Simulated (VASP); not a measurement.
# YB6 (Pm-3m) in VASP: notebook, part 2 of 2

VASP 6.6.1. Earlier steps stand in the parts before.

## Step 4: Relaxation of cell and atoms, BLYP+D3(BJ)

Input file INCAR:

```
AGGAC    = 1.0          
AGGAX    = 1.0          
ALDAC    = 0.0          
ALDAX    = 1.0          
ALGO     = Normal         # electronic algorithm
EDIFF    = 1E-7           # SCF threshold, eV
EDIFFG   = -0.01          # ionic threshold
ENCUT    = 600            # plane-wave cutoff, eV
GGA      = B5             # functional
IBRION   = 2              # ionic algorithm
ISIF     = 3              # what is computed and relaxed
ISMEAR   = -1             # smearing method
IVDW     = 12             # dispersion correction
LASPH    = T              # aspherical terms in the spheres
LCHARG   = F              # write CHGCAR
LREAL    = F              # projectors in reciprocal space
LWAVE    = F              # write WAVECAR
NELM     = 80             # most SCF steps
NSW      = 80             # ionic steps
PREC     = Accurate       # precision mode
SIGMA    = 0.15           # smearing width, eV
VDW_A1   = 0.4298       
VDW_A2   = 4.2359       
VDW_S6   = 1.0          
VDW_S8   = 2.6996
```

Input file KPOINTS:

```
k-points
0
Gamma
  6 6 6
```

Input file POSCAR:

```
YB6
1.0
    4.1130000000      0.0000000000      0.0000000000
    0.0000000000      4.1130000000      0.0000000000
    0.0000000000      0.0000000000      4.1130000000
Y B
1 6
Direct
    0.0000000000      0.0000000000      0.0000000000
    0.2070000000      0.5000000000      0.5000000000
    0.5000000000      0.2070000000      0.5000000000
    0.7930000000      0.5000000000      0.5000000000
    0.5000000000      0.7930000000      0.5000000000
    0.5000000000      0.5000000000      0.2070000000
    0.5000000000      0.5000000000      0.7930000000
```

Potentials or basis: VASP PAW PBE potentials, release 64 (Y_sv, B).

Started as:

```bash
$ cat potpaw_PBE.64/Y_sv/POTCAR potpaw_PBE.64/B/POTCAR > POTCAR
$ mpirun -np 1 vasp_std > vasp.out
```

OUTCAR:

```text
EDIFF = 1E-7
   EDIFFG = -0.01
   ENCUT = 600
   GGA = B5
   IBRION = 2
   ISIF = 3
   ISMEAR = -1
   IVDW = 12
   LASPH = T
   LREAL = F
   NELM = 80
   NSW = 80
   PREC = Accurate
 IVDW          = 12

 ion  position               nearest neighbor table
   1  0.000  0.000  0.000-   2 3.03   3 3.03   4 3.03   5 3.03   6 3.03   7 3.03   2 3.03   3 3.03
                             4 3.03   5 3.03   2 3.03   4 3.03   6 3.03   7 3.03   2 3.03   4 3.03
   2  0.207  0.500  0.500-   4 1.70   3 1.70   5 1.70   6 1.70   7 1.70   1 3.03   1 3.03   1 3.03
                             1 3.03
   3  0.500  0.207  0.500-   5 1.70   4 1.70   2 1.70   6 1.70   7 1.70   1 3.03   1 3.03   1 3.03
                             1 3.03
   4  0.793  0.500  0.500-   2 1.70   3 1.70   5 1.70   6 1.70   7 1.70   1 3.03   1 3.03   1 3.03
                             1 3.03
   5  0.500  0.793  0.500-   3 1.70   2 1.70   4 1.70   6 1.70   7 1.70   1 3.03   1 3.03   1 3.03
                             1 3.03
   6  0.500  0.500  0.207-   7 1.70   3 1.70   4 1.70   5 1.70   2 1.70   1 3.03   1 3.03   1 3.03
                             1 3.03
   7  0.500  0.500  0.793-   6 1.70   3 1.70   4 1.70   5 1.70   2 1.70   1 3.03   1 3.03   1 3.03
                             1 3.03

  LATTYP: Found a simple cubic cell.
 ALAT       =     4.1130000000

  Lattice vectors:

 A1 = (   4.1130000000,   0.0000000000,   0.0000000000)
 A2 = (   0.0000000000,   4.1130000000,   0.0000000000)
 A3 = (   0.0000000000,   0.0000000000,   4.1130000000)

Analysis of symmetry for initial positions (statically):
=====================================================================
 Subroutine PRICEL returns:
 Original cell was already a primitive cell.

 Routine SETGRP: Setting up the symmetry group for a
 simple cubic supercell.

 Subroutine GETGRP returns: Found 48 space group operations
 (whereof 48 operations were pure point group operations)
 out of a pool of 48 trial point group operations.

The static configuration has the point symmetry O_h .

Analysis of symmetry for dynamics (positions and initial velocities):
=====================================================================
 Subroutine PRICEL returns:
 Original cell was already a primitive cell.

 Routine SETGRP: Setting up the symmetry group for a
 simple cubic supercell.

 Subroutine GETGRP returns: Found 48 space group operations
 (whereof 48 operations were pure point group operations)
 out of a pool of 48 trial point group operations.

The dynamic configuration has the point symmetry O_h .

 Subroutine INISYM returns: Found 48 space group operations
 (whereof 48 operations are pure point group operations),
 and found     1 'primitive' translations

----------------------------------------------------------------------------------------

                                     Primitive cell

  volume of cell :      69.5787

  direct lattice vectors                    reciprocal lattice vectors
     4.113000000  0.000000000  0.000000000     0.243131534  0.000000000  0.000000000
     0.000000000  4.113000000  0.000000000     0.000000000  0.243131534  0.000000000
     0.000000000  0.000000000  4.113000000     0.000000000  0.000000000  0.243131534

  length of vectors
     4.113000000  4.113000000  4.113000000     0.243131534  0.243131534  0.243131534

  position of ions in fractional coordinates (direct lattice)
     0.000000000  0.000000000  0.000000000
     0.207000000  0.500000000  0.500000000
     0.500000000  0.207000000  0.500000000
     0.793000000  0.500000000  0.500000000
     0.500000000  0.793000000  0.500000000
     0.500000000  0.500000000  0.207000000
     0.500000000  0.500000000  0.793000000

  ion indices of the primitive-cell ions
   primitive index   ion index
                 1           1
                 2           2
                 3           3
                 4           4
                 5           5
                 6           6
                 7           7

----------------------------------------------------------------------------------------

 KPOINTS: k-points

Automatic generation of k-mesh.
 Grid dimensions read from file:
 generate k-points for:    6    6    6

 Generating k-lattice:

  Cartesian coordinates                     Fractional coordinates (reciprocal lattice)
     0.040521922  0.000000000  0.000000000     0.166666667  0.000000000  0.000000000
     0.000000000  0.040521922  0.000000000     0.000000000  0.166666667  0.000000000
     0.000000000  0.000000000  0.040521922     0.000000000  0.000000000  0.166666667

  Length of vectors
     0.040521922  0.040521922  0.040521922

  Shift w.r.t. Gamma in fractional coordinates (k-lattice)
     0.000000000  0.000000000  0.000000000

 Subroutine IBZKPT returns following result:
 ===========================================

 Found     20 irreducible k-points:

 Following reciprocal coordinates:
            Coordinates               Weight
  0.000000  0.000000  0.000000      1.000000
  0.166667  0.000000  0.000000      6.000000
  0.333333  0.000000  0.000000      6.000000
  0.500000  0.000000  0.000000      3.000000
  0.166667  0.166667  0.000000     12.000000
  0.333333  0.166667  0.000000     24.000000
[... 12 lines left out ...]
  0.500000  0.500000  0.333333      6.000000
  0.500000  0.500000  0.500000      1.000000
   k-points           NKPTS =     20   k-points in BZ     NKDIM =     20   number of bands    NBANDS=     18
   number of dos      NEDOS =    301   number of ions     NIONS =      7
   total plane-waves  NPLWV =  46656
   dimension x,y,z NGX =    36 NGY =   36 NGZ =   36
   dimension x,y,z NGXF=    72 NGYF=   72 NGZF=   72
   ions per type =               1   6
   NGX,Y,Z   is equivalent  to a cutoff of  14.55, 14.55, 14.55 a.u.
   NGXF,Y,Z  is equivalent  to a cutoff of  29.10, 29.10, 29.10 a.u.
 SYSTEM =  unknown system
   PREC   = accura    normal or accurate (medium, high low for compatibility)
   ISTART =      0    job   : 0-new  1-cont  2-samecut
   ICHARG =      2    charge: 1-file 2-atom 10-const
   ISPIN  =      1    spin polarized calculation?
   LNONCOLLINEAR =      F non collinear calculations
   LSORBIT =      F    spin-orbit coupling
   LASPH  =      T    aspherical Exc in radial PAW
   ENCUT  =  600.0 eV  44.10 Ry    6.64 a.u.   8.21  8.21  8.21*2*pi/ulx,y,z
   NELM   =     80;   NELMIN=  2; NELMDL= -5     # of ELM steps
   EDIFF  = 0.1E-06   stopping-criterion for ELM
   LREAL  =      F    real-space projection
   EDIFFG = -.1E-01   stopping-criterion for IOM
   NSW    =     80    number of steps for IOM
   IBRION =      2    ionic relax: 0-MD 1-quasi-New 2-CG
   NFREE  =      1    steps in history (QN), initial steepest desc. (CG)
   ISIF   =      3    stress and relaxation
   ISYM   =      2    0-nonsym 1-usesym 2-fastsym
   POTIM  = 0.5000    time-step for ionic-motion
   TEBEG  =    0.0;   TEEND  =   0.0 temperature during run
   PSTRESS=    0.0 pullay stress
   NELECT =      29.0000    total number of electrons
   NUPDOWN=      -1.0000    fix difference up-down
   EMIN   =  10.00;   EMAX   =-10.00  energy-range for DOS
   EFERMI =   0.00;   METHOD = LEGACY
   ISMEAR =    -1;   SIGMA  =   0.15  broadening in eV -4-tet -1-fermi 0-gaus
   EFERMI_NEDOS =   21; number of points for ismear=-14 and -15
   IALGO  =     38    algorithm
   IMIX   =      4    mixing-type and parameters
     AMIX     =   0.40;   BMIX     =  1.00
     AMIX_MAG =   1.60;   BMIX_MAG =  1.00
  volume/ion in A,a.u.               =       9.94        67.08
  Fermi-wavevector in a.u.,A,eV,Ry     =   1.222875  2.310899 20.346474  1.495424
  Thomas-Fermi vector in A             =   2.358006
   LORBIT       =      0    0 simple, 1 ext, 2 COOP (PROOUT), +10 PAW based schemes
   GGA     = B5    functional components
   LHFCALC =     F    Hartree Fock is set to
   AEXX    =    0.0000 exact exchange contribution
   IVDW    =    12    specifies the selected vdW correction
   LEPSILON=     F    determine dielectric tensor
   LRPA    =     F    only Hartree local field effects (RPA)
 conjugate gradient relaxation of ions
 non-spin polarized calculation
  energy-cutoff  :      600.00
  volume of cell :       69.58
 maximum number of plane-waves:      2360
 NGX is ok and might be reduce to    36
   NGX = 17   NGY = 17   NGZ = 17

--------------------------------------- Ionic step        1  -------------------------------------------

 number of electron      29.0000000 magnetization

 Free energy of the ion-electron system (eV)
  ---------------------------------------------------
  ext. energy  EPLUGINS =         0.00000000
  ---------------------------------------------------
  free energy    TOTEN  =       -44.62062005 eV

  energy without entropy =      -44.55407812  energy(sigma->0) =      -44.58734909

------------------------ aborting loop because EDIFF is reached ----------------------------------------

 Edisp (eV)   -3.63997

 E8    (eV) :    -2.5680
[... 261 lines left out ...]
--------------------------------------- Ionic step        7  -------------------------------------------

 number of electron      28.9999999 magnetization

 Free energy of the ion-electron system (eV)
  ---------------------------------------------------
  ext. energy  EPLUGINS =         0.00000000
  ---------------------------------------------------
  free energy    TOTEN  =       -44.74492868 eV

  energy without entropy =      -44.67976281  energy(sigma->0) =      -44.71234575

 E-fermi :   7.3058     XC(G=0): -10.6521

 val. band max:        7.2742576924   @ k =   0.1667   0.1667   0.0000
 cond. band min:       7.4189382426   @ k =   0.1667   0.1667   0.0000
 fundamental gap:      0.1446805502
 Fermi energy:         7.3058355971

 k-point     1 :       0.0000    0.0000    0.0000
  band No.  band energies     occupation
      1     -37.0072      2.00000
      2     -17.0070      2.00000
      3     -17.0070      2.00000
      4     -17.0070      2.00000
      5      -8.8782      2.00000
      6      -1.3800      2.00000
[... 447 lines left out ...]
  FREE ENERGIE OF THE ION-ELECTRON SYSTEM (eV)
  ---------------------------------------------------
  free  energy   TOTEN  =       -48.5403037286 eV

  energy  without entropy=      -48.4751378569  energy(sigma->0) =      -48.50772079

 reached required accuracy - stopping structural energy minimisation
```

Run time: 3.9 min. Hardware: 1 thread of Intel Xeon Platinum 8488C (Sapphire Rapids), shared host; peak memory 0.25 GiB.

Results:

```yaml
Free_energy: -48.5403 eV
Relaxed_volume: 9.52 Å³/atom
Relaxed_cell: a = 4.055 Å, b = 4.055 Å, c = 4.055 Å, α = 90.00°, β = 90.00°, γ = 90.00°
Space_group_after_relaxing_to_0.1_Å: Pm-3m (No. 221)
Energy_gained_by_relaxing: 40.0 meV/atom
Ionic_steps: 7
Pressure_after_relaxing: 0.0 GPa
Band_gap_on_the_k_mesh: zero (an odd number of electrons rules out a gap without spin polarisation)
Dispersion_energy_per_atom: -0.542 eV
```

Step by step:
| step | energy change (eV) | largest force (eV/Å) | pressure (GPa) | volume (Å³) |
| --- | --- | --- | --- | --- |
| 1 | 0.0000 | 2.1407 | -4.43 | 69.58 |
| 2 | 0.7716 | 5.4092 | 1.17 | 66.85 |
| 3 | -0.2489 | 0.1302 | -4.94 | 68.60 |
| 4 | -0.2743 | 0.0387 | 2.16 | 65.86 |
| 5 | -0.2795 | 0.0657 | -0.01 | 66.65 |
| 6 | -0.2791 | 0.1251 | 0.03 | 66.68 |
| 7 | -0.2797 | 0.0000 | 0.00 | 66.66 |

Final structure:
```cif
data_structure
_symmetry_space_group_name_H-M 'P 1'
_symmetry_Int_Tables_number 1
_cell_length_a 4.0547
_cell_length_b 4.0547
_cell_length_c 4.0547
_cell_angle_alpha 90.000
_cell_angle_beta 90.000
_cell_angle_gamma 90.000
_cell_volume 66.66
loop_
_atom_site_label
_atom_site_type_symbol
_atom_site_fract_x
_atom_site_fract_y
_atom_site_fract_z
_atom_site_occupancy
Y1 Y 0.00000 0.00000 0.00000 1
B1 B 0.19843 0.50000 0.50000 1
B2 B 0.50000 0.19843 0.50000 1
B3 B 0.80157 0.50000 0.50000 1
B4 B 0.50000 0.80157 0.50000 1
B5 B 0.50000 0.50000 0.19843 1
B6 B 0.50000 0.50000 0.80157 1
```

Caveat: the PAW data sets were made with another functional, which shifts forces and pressure a little.

## Step 5: Overview

| level | potentials or basis | gap on the mesh (eV) | pressure (GPa) | relaxed volume (Å³/atom) |
| --- | --- | --- | --- | --- |
| LDA | VASP PAW LDA potentials, release 64 (Y_sv, B) | none | 0.0 | 9.44 |
| PBEsol | VASP PAW PBE potentials, release 64 (Y_sv, B) | none | -0.1 | 9.69 |
| BLYP+D3(BJ) | VASP PAW PBE potentials, release 64 (Y_sv, B) | none | 0.0 | 9.52 |

Alike in all rows: task relaxation of cell and atoms; no spin polarisation; cell relaxed; k mesh 6 × 6 × 6; cutoff (eV) 600; smearing fermi-dirac 0.15 eV.

Caveats: the PAW data sets were made with another functional, which shifts forces and pressure a little (at least some runs).

Total energies depend on the potentials used, so only differences within one code and one set of settings carry meaning.

The gap in the log of VASP goes by the Fermi energy; the results here count the filled bands.